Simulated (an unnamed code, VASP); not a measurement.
# CdWO4: VASP beside the unnamed code

One calculation is typed for both programs; each brings its own data sets. How far apart do they land? The structure shown comes from an earlier run, which isn't shown and may have moved the atoms alone.

Method: plane waves, with VASP 6.6.1 beside it; LDA, in the unnamed code.

## Step 1: The structure

The structure is monoclinic, space group P2/c (No. 13). The conventional cell has a = 4.952 Å, b = 5.814 Å, c = 5.012 Å, α = 90.00°, β = 91.24°, γ = 90.00°. Nearest to Cd lie 6 O at 2.18 to 2.35 Å. Nearest to W lie 6 O at 1.78 to 2.12 Å. Nearest to O lie 2 W at 1.90 to 2.12 Å and 1 Cd at 2.18 Å. Nearest to O lie 1 W at 1.78 Å and 2 Cd at 2.22 to 2.35 Å. Farther neighbours and most contacts between anions are not listed.

## Step 2: unnamed code: elastic constants, LDA

The unnamed code runs on its default PAW (the set named soft_2) files.

Elastic constants are differences of stresses under small strains, so they test the stress and the mesh.

input.yaml

```yaml
crystal:
  lattice:
    - [4.9519293359, 0.0, 0.0101121375]
    - [0.0, 5.813624159, 0.0]
    - [-0.1184716916, 0.0, 5.0108235914]
  atoms:
    - { symbol: Cd, position: [0.5, 0.6907744634, 0.25] }
    - { symbol: Cd, position: [0.5, 0.3092255366, 0.75] }
    - { symbol: W, position: [0.0, 0.178396872, 0.25] }
    - { symbol: W, position: [0.0, 0.821603128, 0.75] }
    - { symbol: O, position: [0.2029885261, 0.0952052284, 0.9475146678] }
    - { symbol: O, position: [0.7970114739, 0.0952052284, 0.5524853322] }
    - { symbol: O, position: [0.7970114739, 0.9047947716, 0.0524853322] }
    - { symbol: O, position: [0.2029885261, 0.9047947716, 0.4475146678] }
    - { symbol: O, position: [0.2456882551, 0.3726141483, 0.3861030235] }
    - { symbol: O, position: [0.7543117449, 0.3726141483, 0.1138969765] }
    - { symbol: O, position: [0.7543117449, 0.6273858517, 0.6138969765] }
    - { symbol: O, position: [0.2456882551, 0.6273858517, 0.8861030235] }
kpoints:
  mp_grid: { grid: [2, 2, 2] }
hamiltonian:
  xc: lda
scf:
  occupations: { method: gaussian, width: 0.02 }
output:
  forces: true
  stress: true
  eigenvalues: true
elastic:
  mode: relaxed_ion
  stencil: two_point
```

On the command line:

```sh
$ dft run input.yaml --threads 8 --pin off --max-ram 16384MiB --backend cpu --events-out ev --progress --plain --runs-dir out
```

Numbers of over 12 decimals in the logs are rounded to 6 here.

What it wrote:

```text
Engine: dft, aarch64-unknown-linux-gnu
Pseudopotentials: kind: paw
Pseudopotential: Cd, paw, valence charge 20, recommended cutoff 420 eV (normal), Cd.paw
Pseudopotential: W, paw, valence charge 14, recommended cutoff 420 eV (normal), W.paw
Pseudopotential: O, paw, valence charge 6, recommended cutoff 420 eV (normal), O.paw
Functional definition: SPW92
  exchange = slater_x
  correlation = pw_c
Crystal: 12 atoms, lattice volume = 144.262 Å³
Basis set: ecut = 420 eV, 2825 PW (Γ)
Bands: 70, of which v1, the nominal top of the filled ones, is band 58 counted from 1 (57 counted from 0)
Symmetry: 4 space group operations
Space group: P2/c (ITA 13), of the structure as read, at distance tolerance 5.2e-5 Å
k-points: 8
Non-local potential: Cd, projectors of the file, l = 0: 3, l = 1: 2, l = 2: 2, l = 3: 1
Non-local potential: W, projectors of the file, l = 0: 3, l = 1: 2, l = 2: 2, l = 3: 1
Non-local potential: O, projectors of the file, l = 0: 2, l = 1: 2, l = 2: 1
PAW form: soft (Blöchl's): semilocal exchange-correlation on the pseudo side does not see the compensation charge
PAW frozen core: Cd, regenerated for the run's functional, and the local potential with it (the file was generated under x = pbe(κ = 0.804, μ = 0.219515), c = pbe(β = 0.066725))
PAW frozen core: W, regenerated for the run's functional, and the local potential with it (the file was generated under x = pbe(κ = 0.804, μ = 0.219515), c = pbe(β = 0.066725))
PAW frozen core: O, regenerated for the run's functional, and the local potential with it (the file was generated under x = pbe(κ = 0.804, μ = 0.219515), c = pbe(β = 0.066725))
PAW one-centre angular grid: Cd, 590 points (default); XC on 64 Gauss nodes
PAW one-centre angular grid: W, 590 points (default); XC on 64 Gauss nodes
PAW one-centre angular grid: O, 110 points (default); XC on 64 Gauss nodes
Initial density: superposition of atomic densities (neutral atoms: chi_scale 0, normalization atom), corrected by the library's trained network
Initial wavefunctions: pseudopotential atomic-orbital guess
Functional: x = slater, c = lda
SCF iter   1: F=—  HF=-40940.279332 eV  |F-HF|=—  |Δ(HF+E_count)|=         —  Δρ=2.16e-2  dr2=6.32e-1  ethr=1.77e-3  ⟨swp⟩=6.2  Hψ=2087  notcnv=0  defer=3
preconditioner: auto → Resta (q_TF=auto, 2.631 Å⁻¹)  ε∞=6.7  [insulator: Δε(μ)=2.719 eV  Ē_g=11.845 eV  σ=0.020 eV  W_gap=1.00  n_scr=40 (ndim 8)  ℏωp=28.3 eV  f_vac=0.052  D(μ)=0.00/eV (n_scr^D=0)  ε∞_Penn≈6.7]
SCF iter   2: F=—  HF=-40940.149032 eV  |F-HF|=—  |Δ(HF+E_count)|=   1.30e-1  Δρ=7.07e-3  dr2=6.57e-2  ethr=5.45e-4  ⟨swp⟩=2.0  Hψ=872  notcnv=0  defer=43
SCF iter   3: F=—  HF=-40940.136948 eV  |F-HF|=—  |Δ(HF+E_count)|=   1.21e-2  Δρ=2.85e-3  dr2=9.41e-3  ethr=5.67e-5  ⟨swp⟩=2.0  Hψ=877  notcnv=0  defer=43
SCF iter   4: F=—  HF=-40940.134704 eV  |F-HF|=—  |Δ(HF+E_count)|=   2.24e-3  Δρ=1.28e-3  dr2=2.15e-3  ethr=8.11e-6  ⟨swp⟩=2.0  Hψ=831  notcnv=0  defer=43
SCF iter   5: F=—  HF=-40940.134297 eV  |F-HF|=—  |Δ(HF+E_count)|=   4.08e-4  Δρ=3.51e-4  dr2=1.28e-4  ethr=1.85e-6  ⟨swp⟩=2.0  Hψ=801  notcnv=0  defer=43
SCF iter   6: F=—  HF=-40940.134330 eV  |F-HF|=—  |Δ(HF+E_count)|=   3.34e-5  Δρ=1.08e-4  dr2=1.46e-5  ethr=1.10e-7  ⟨swp⟩=2.2  Hψ=785  notcnv=0  defer=43
SCF iter   7: F=—  HF=-40940.134358 eV  |F-HF|=—  |Δ(HF+E_count)|=   2.82e-5  Δρ=2.96e-5  dr2=1.37e-6  ethr=1.26e-8  ⟨swp⟩=2.0  Hψ=818  notcnv=0  defer=43
SCF iter   8: F=—  HF=-40940.134312 eV  |F-HF|=—  |Δ(HF+E_count)|=   4.68e-5  Δρ=5.64e-6  dr2=7.49e-8  ethr=1.18e-9  ⟨swp⟩=2.5  Hψ=769  notcnv=0  defer=43
SCF iter   9: F=—  HF=-40940.134312 eV  |F-HF|=—  |Δ(HF+E_count)|=   1.18e-8  Δρ=1.33e-6  dr2=2.84e-9  ethr=6.46e-11  ⟨swp⟩=2.5  Hψ=804  notcnv=0  defer=43
SCF iter  10: F=—  HF=-40940.134312 eV  |F-HF|=—  |Δ(HF+E_count)|=  7.28e-11  Δρ=3.83e-7  dr2=1.70e-10  ethr=2.45e-12  ⟨swp⟩=2.4  Hψ=910  notcnv=0  defer=43
SCF iter  11: F=—  HF=-40940.134312 eV  |F-HF|=—  |Δ(HF+E_count)|=  7.28e-12  Δρ=2.38e-7  dr2=7.37e-11  ethr=1.46e-13 (applied; sched 1.00e-12)  ⟨swp⟩=2.0  Hψ=980  notcnv=0  defer=43
SCF iter  12: F=—  HF=-40940.134312 eV  |F-HF|=—  |Δ(HF+E_count)|=  2.18e-11  Δρ=5.28e-8  dr2=3.00e-12  ethr=6.35e-14 (applied; sched 1.00e-12)  ⟨swp⟩=2.0  Hψ=838  notcnv=0  defer=43
SCF iter  13: F=—  HF=-40940.134312 eV  |F-HF|=—  |Δ(HF+E_count)|=  7.28e-12  Δρ=1.34e-8  dr2=2.56e-13  ethr=2.59e-15 (applied; sched 1.00e-12)  ⟨swp⟩=2.0  Hψ=719  notcnv=0  defer=43
SCF iter  14: F=—  HF=-40940.134312 eV  |F-HF|=—  |Δ(HF+E_count)|=  7.28e-12  Δρ=1.52e-8  dr2=3.06e-13  ethr=1.00e-12  ⟨swp⟩=11.1  Hψ=2355  notcnv=0
SCF iter  15: F=-40940.134312 eV  HF=-40940.134312 eV  |F-HF|=0.00e0  |Δ(HF+E_count)|=  1.46e-11  Δρ=2.09e-9  dr2=6.38e-15  ethr=1.00e-12  ⟨swp⟩=3.0  Hψ=1871  notcnv=0
SCF 1 converged in 15 iterations: F = -40940.134312 eV  dr2 = 6.38e-15
[...]
E_vpaw       = -1642.325000  (= ΣTr[D̂ρ^β])
  E_aug_tail   = 0.019969  (compensation charges beyond the density's cutoff)
  E_ewald      = -11142.435267
  E_core_change = 2.874815  (= ΣΔE_core)
  E_smearing   = -0.000000  (= −TS)
  E_closure    = 0.000000  (closes the sum)
  Σ components = -40940.134312   (vs F -40940.134312, Δ=0.00e0)
--- Forces (eV/Å), atoms counted from 1 ---
  atom   1  Cd     0.00000000     0.00003141    -0.00000000
  atom   2  Cd    -0.00000000    -0.00003141     0.00000000
  atom   3  W      0.00000000     0.00000570    -0.00000000
  atom   4  W     -0.00000000    -0.00000570     0.00000000
  atom   5  O      0.00001176     0.00000881    -0.00002823
  atom   6  O     -0.00001176     0.00000881     0.00002823
  atom   7  O     -0.00001176    -0.00000881     0.00002823
  atom   8  O      0.00001176    -0.00000881    -0.00002823
  atom   9  O      0.00001723     0.00001023     0.00002485
  atom  10  O     -0.00001723     0.00001023    -0.00002485
  atom  11  O     -0.00001723    -0.00001023    -0.00002485
  atom  12  O      0.00001723    -0.00001023     0.00002485
  max |Σ_I F_I| component: 3.39e-21 eV/Å
--- Stress (GPa, compression-positive) ---
       -0.001196       0.000000       0.001152
        0.000000      -0.000022      -0.000000
        0.001152      -0.000000      -0.001221
  P = ⅓ Tr σ = -0.0008 GPa (-0.008 kbar)
--- Band table (eV; the first three rows and the last of 8) ---
  k-point 0: bands = [... 54 lower, 8.6773, 8.8265, 9.0338, 9.2086, 12.7502, 13.2560, 13.2863, 13.3762, ... 8 higher]
  k-point 1: bands = [... 54 lower, 8.7775, 8.7775, 9.3539, 9.3539, 12.9457, 12.9457, 13.2862, 13.2862, ... 8 higher]
  k-point 2: bands = [... 54 lower, 8.5060, 8.7679, 8.7918, 9.4589, 12.4178, 13.2478, 13.3309, 13.6483, ... 8 higher]
  k-point 7: bands = [... 54 lower, 8.5071, 8.5071, 8.9524, 8.9524, 13.1183, 13.1183, 13.4544, 13.4544, ... 8 higher]
--- Elastic constants: 6 strain directions × 2 members + reference (group order 4) ---
  dense FFT box of the reference and of every strained cell: 36×40×36
  strains applied: 11, 22, 33, 23, 13, 12; error gains: componentwise 1.00 (the most a stress slope's error grows in a printed constant), spectral 1.00 (1 for all six strains in a standard setting)
  reference relaxed by the batch: 4 steps; max|allowed force component| 4.83e-4 eV/Å at the deck's positions, 3.14e-5 at the last accepted step, 3.14e-5 by the solve of record
  largest displacement 1.1e-4 Å; the constants are those of the deck's cell at these positions:
  atoms:
    - { symbol: Cd, position: [0.500000, 0.690785, 0.25] }
    - { symbol: Cd, position: [0.5, 0.309215, 0.750000] }
    - { symbol: W, position: [-8.673617379884035e-19, 0.178404, 0.250000] }
    - { symbol: W, position: [-3.469446951953614e-18, 0.821596, 0.750000] }
    - { symbol: O, position: [0.202998, 0.095198, 0.947532] }
    - { symbol: O, position: [0.797002, 0.095198, 0.552468] }
    - { symbol: O, position: [0.797002, 0.904802, 0.052468] }
    - { symbol: O, position: [0.202998, 0.904802, 0.447532] }
    - { symbol: O, position: [0.245686, 0.372621, 0.386109] }
    - { symbol: O, position: [0.754314, 0.372621, 0.113891] }
    - { symbol: O, position: [0.754314, 0.627379, 0.613891] }
    - { symbol: O, position: [0.245686, 0.627379, 0.886109] }
  C = ∂σ_k/∂η_j (tension-positive GPa; Voigt order 11 22 33 23 13 12):
       213.619    119.728    127.194     -0.000      1.715      0.000
       119.632    180.224    100.590     -0.000    -17.373     -0.000
       126.479    100.406    255.571     -0.000     14.188      0.000
         0.000      0.000      0.000     57.399      0.000    -17.083
         1.492    -17.411     14.448      0.000     64.636     -0.000
         0.000     -0.000      0.000    -16.991      0.000     33.680
  reference stress σ⁰ (GPa):      0.001      0.000      0.001      0.000     -0.001     -0.000
  C* (energy form; C + prestress term) asymmetry max|C*_kj − C*_jk| = 7.148e-1 GPa — a small one proves nothing (zero by symmetry where the batch's group is 432, −43m or m−3m); a large one is finite-difference/SCF noise where every solve meets its electron count
  moduli (Voigt/Reuss/Hill, GPa): K = 149.27/144.89/147.08   G = 51.30/42.92/47.11   E = 127.70   ν = 0.355
  mechanically stable: yes (min eigenvalue of sym C = 24.78 GPa)
  strain η (Voigt 11):  stress-route row diagonal C_11 = 213.62 GPa, energy-path curvature d²(F+E_count+ΔE)/dδ²/Ω₀ = 222.46 GPa
         δ    σ_11 (GPa)             F (eV)   n_scf  n_hpsi   n_pw
    -2.000e-3      -0.4283      -40940.1328514       2    4155   2828   relax 6 steps, max|allowed force component| 1.04e-5 eV/Å
     2.000e-3       0.4262      -40940.1344770       2    4138   2848   relax 7 steps, max|allowed force component| 4.22e-5 eV/Å
  strain η (Voigt 22):  stress-route row diagonal C_22 = 180.22 GPa, energy-path curvature d²(F+E_count+ΔE)/dδ²/Ω₀ = 188.78 GPa
         δ    σ_22 (GPa)             F (eV)   n_scf  n_hpsi   n_pw
    -2.000e-3      -0.3623      -40940.1335151       2    4155   2828   relax 6 steps, max|allowed force component| 8.52e-6 eV/Å
     2.000e-3       0.3586      -40940.1338299       2    4187   2844   relax 5 steps, max|allowed force component| 2.51e-5 eV/Å
  strain η (Voigt 33):  stress-route row diagonal C_33 = 255.57 GPa, energy-path curvature d²(F+E_count+ΔE)/dδ²/Ω₀ = 262.80 GPa
         δ    σ_33 (GPa)             F (eV)   n_scf  n_hpsi   n_pw
    -2.000e-3      -0.5113      -40940.1339115       2    4193   2832   relax 6 steps, max|allowed force component| 9.51e-6 eV/Å
     2.000e-3       0.5110      -40940.1331117       2    4163   2844   relax 7 steps, max|allowed force component| 3.37e-5 eV/Å
  strain η (Voigt 23):  stress-route row diagonal C_44 = 57.40 GPa, energy-path curvature d²(F+E_count+ΔE)/dδ²/Ω₀ = 60.27 GPa
         δ    σ_23 (GPa)             F (eV)   n_scf  n_hpsi   n_pw
    -2.000e-3      -0.1148      -40940.1338159       2    4130   2832   relax 8 steps, max|allowed force component| 4.60e-5 eV/Å
     2.000e-3       0.1148      -40940.1338159       2    4159   2832   relax 8 steps, max|allowed force component| 1.86e-5 eV/Å
  strain η (Voigt 13):  stress-route row diagonal C_55 = 64.64 GPa, energy-path curvature d²(F+E_count+ΔE)/dδ²/Ω₀ = 66.80 GPa
         δ    σ_13 (GPa)             F (eV)   n_scf  n_hpsi   n_pw
    -2.000e-3      -0.1309      -40940.1338539       2    4178   2836   relax 6 steps, max|allowed force component| 1.71e-5 eV/Å
     2.000e-3       0.1277      -40940.1343387       2    4143   2834   relax 5 steps, max|allowed force component| 2.70e-5 eV/Å
  strain η (Voigt 12):  stress-route row diagonal C_66 = 33.68 GPa, energy-path curvature d²(F+E_count+ΔE)/dδ²/Ω₀ = 38.34 GPa
         δ    σ_12 (GPa)             F (eV)   n_scf  n_hpsi   n_pw
    -2.000e-3      -0.0674      -40940.1337337       2    4169   2832   relax 10 steps, max|allowed force component| 4.42e-5 eV/Å
     2.000e-3       0.0674      -40940.1337337       2    4182   2832   relax 8 steps, max|allowed force component| 1.71e-5 eV/Å
```

It took 53 s on 8 threads of Arm Neoverse V2, shared host; peak memory 0.64 GiB.

(Part 1 of 2 ends here.)

[Lines on the potential files, build, host, timing and source positions are cut from VASP's logs without a mark.]

[Logs are printed without paths, hosts, clocks, repeated set-up lines and the standing remarks that a program may print on its own settings, such as how far it seeks lower states.]

[Hosts, paths, dates, database ids (printed as entryN), source tags and the programs' standing remarks are cut or masked in the printed files.]

[VASP runs that did not converge can be left out without a line of their own.]
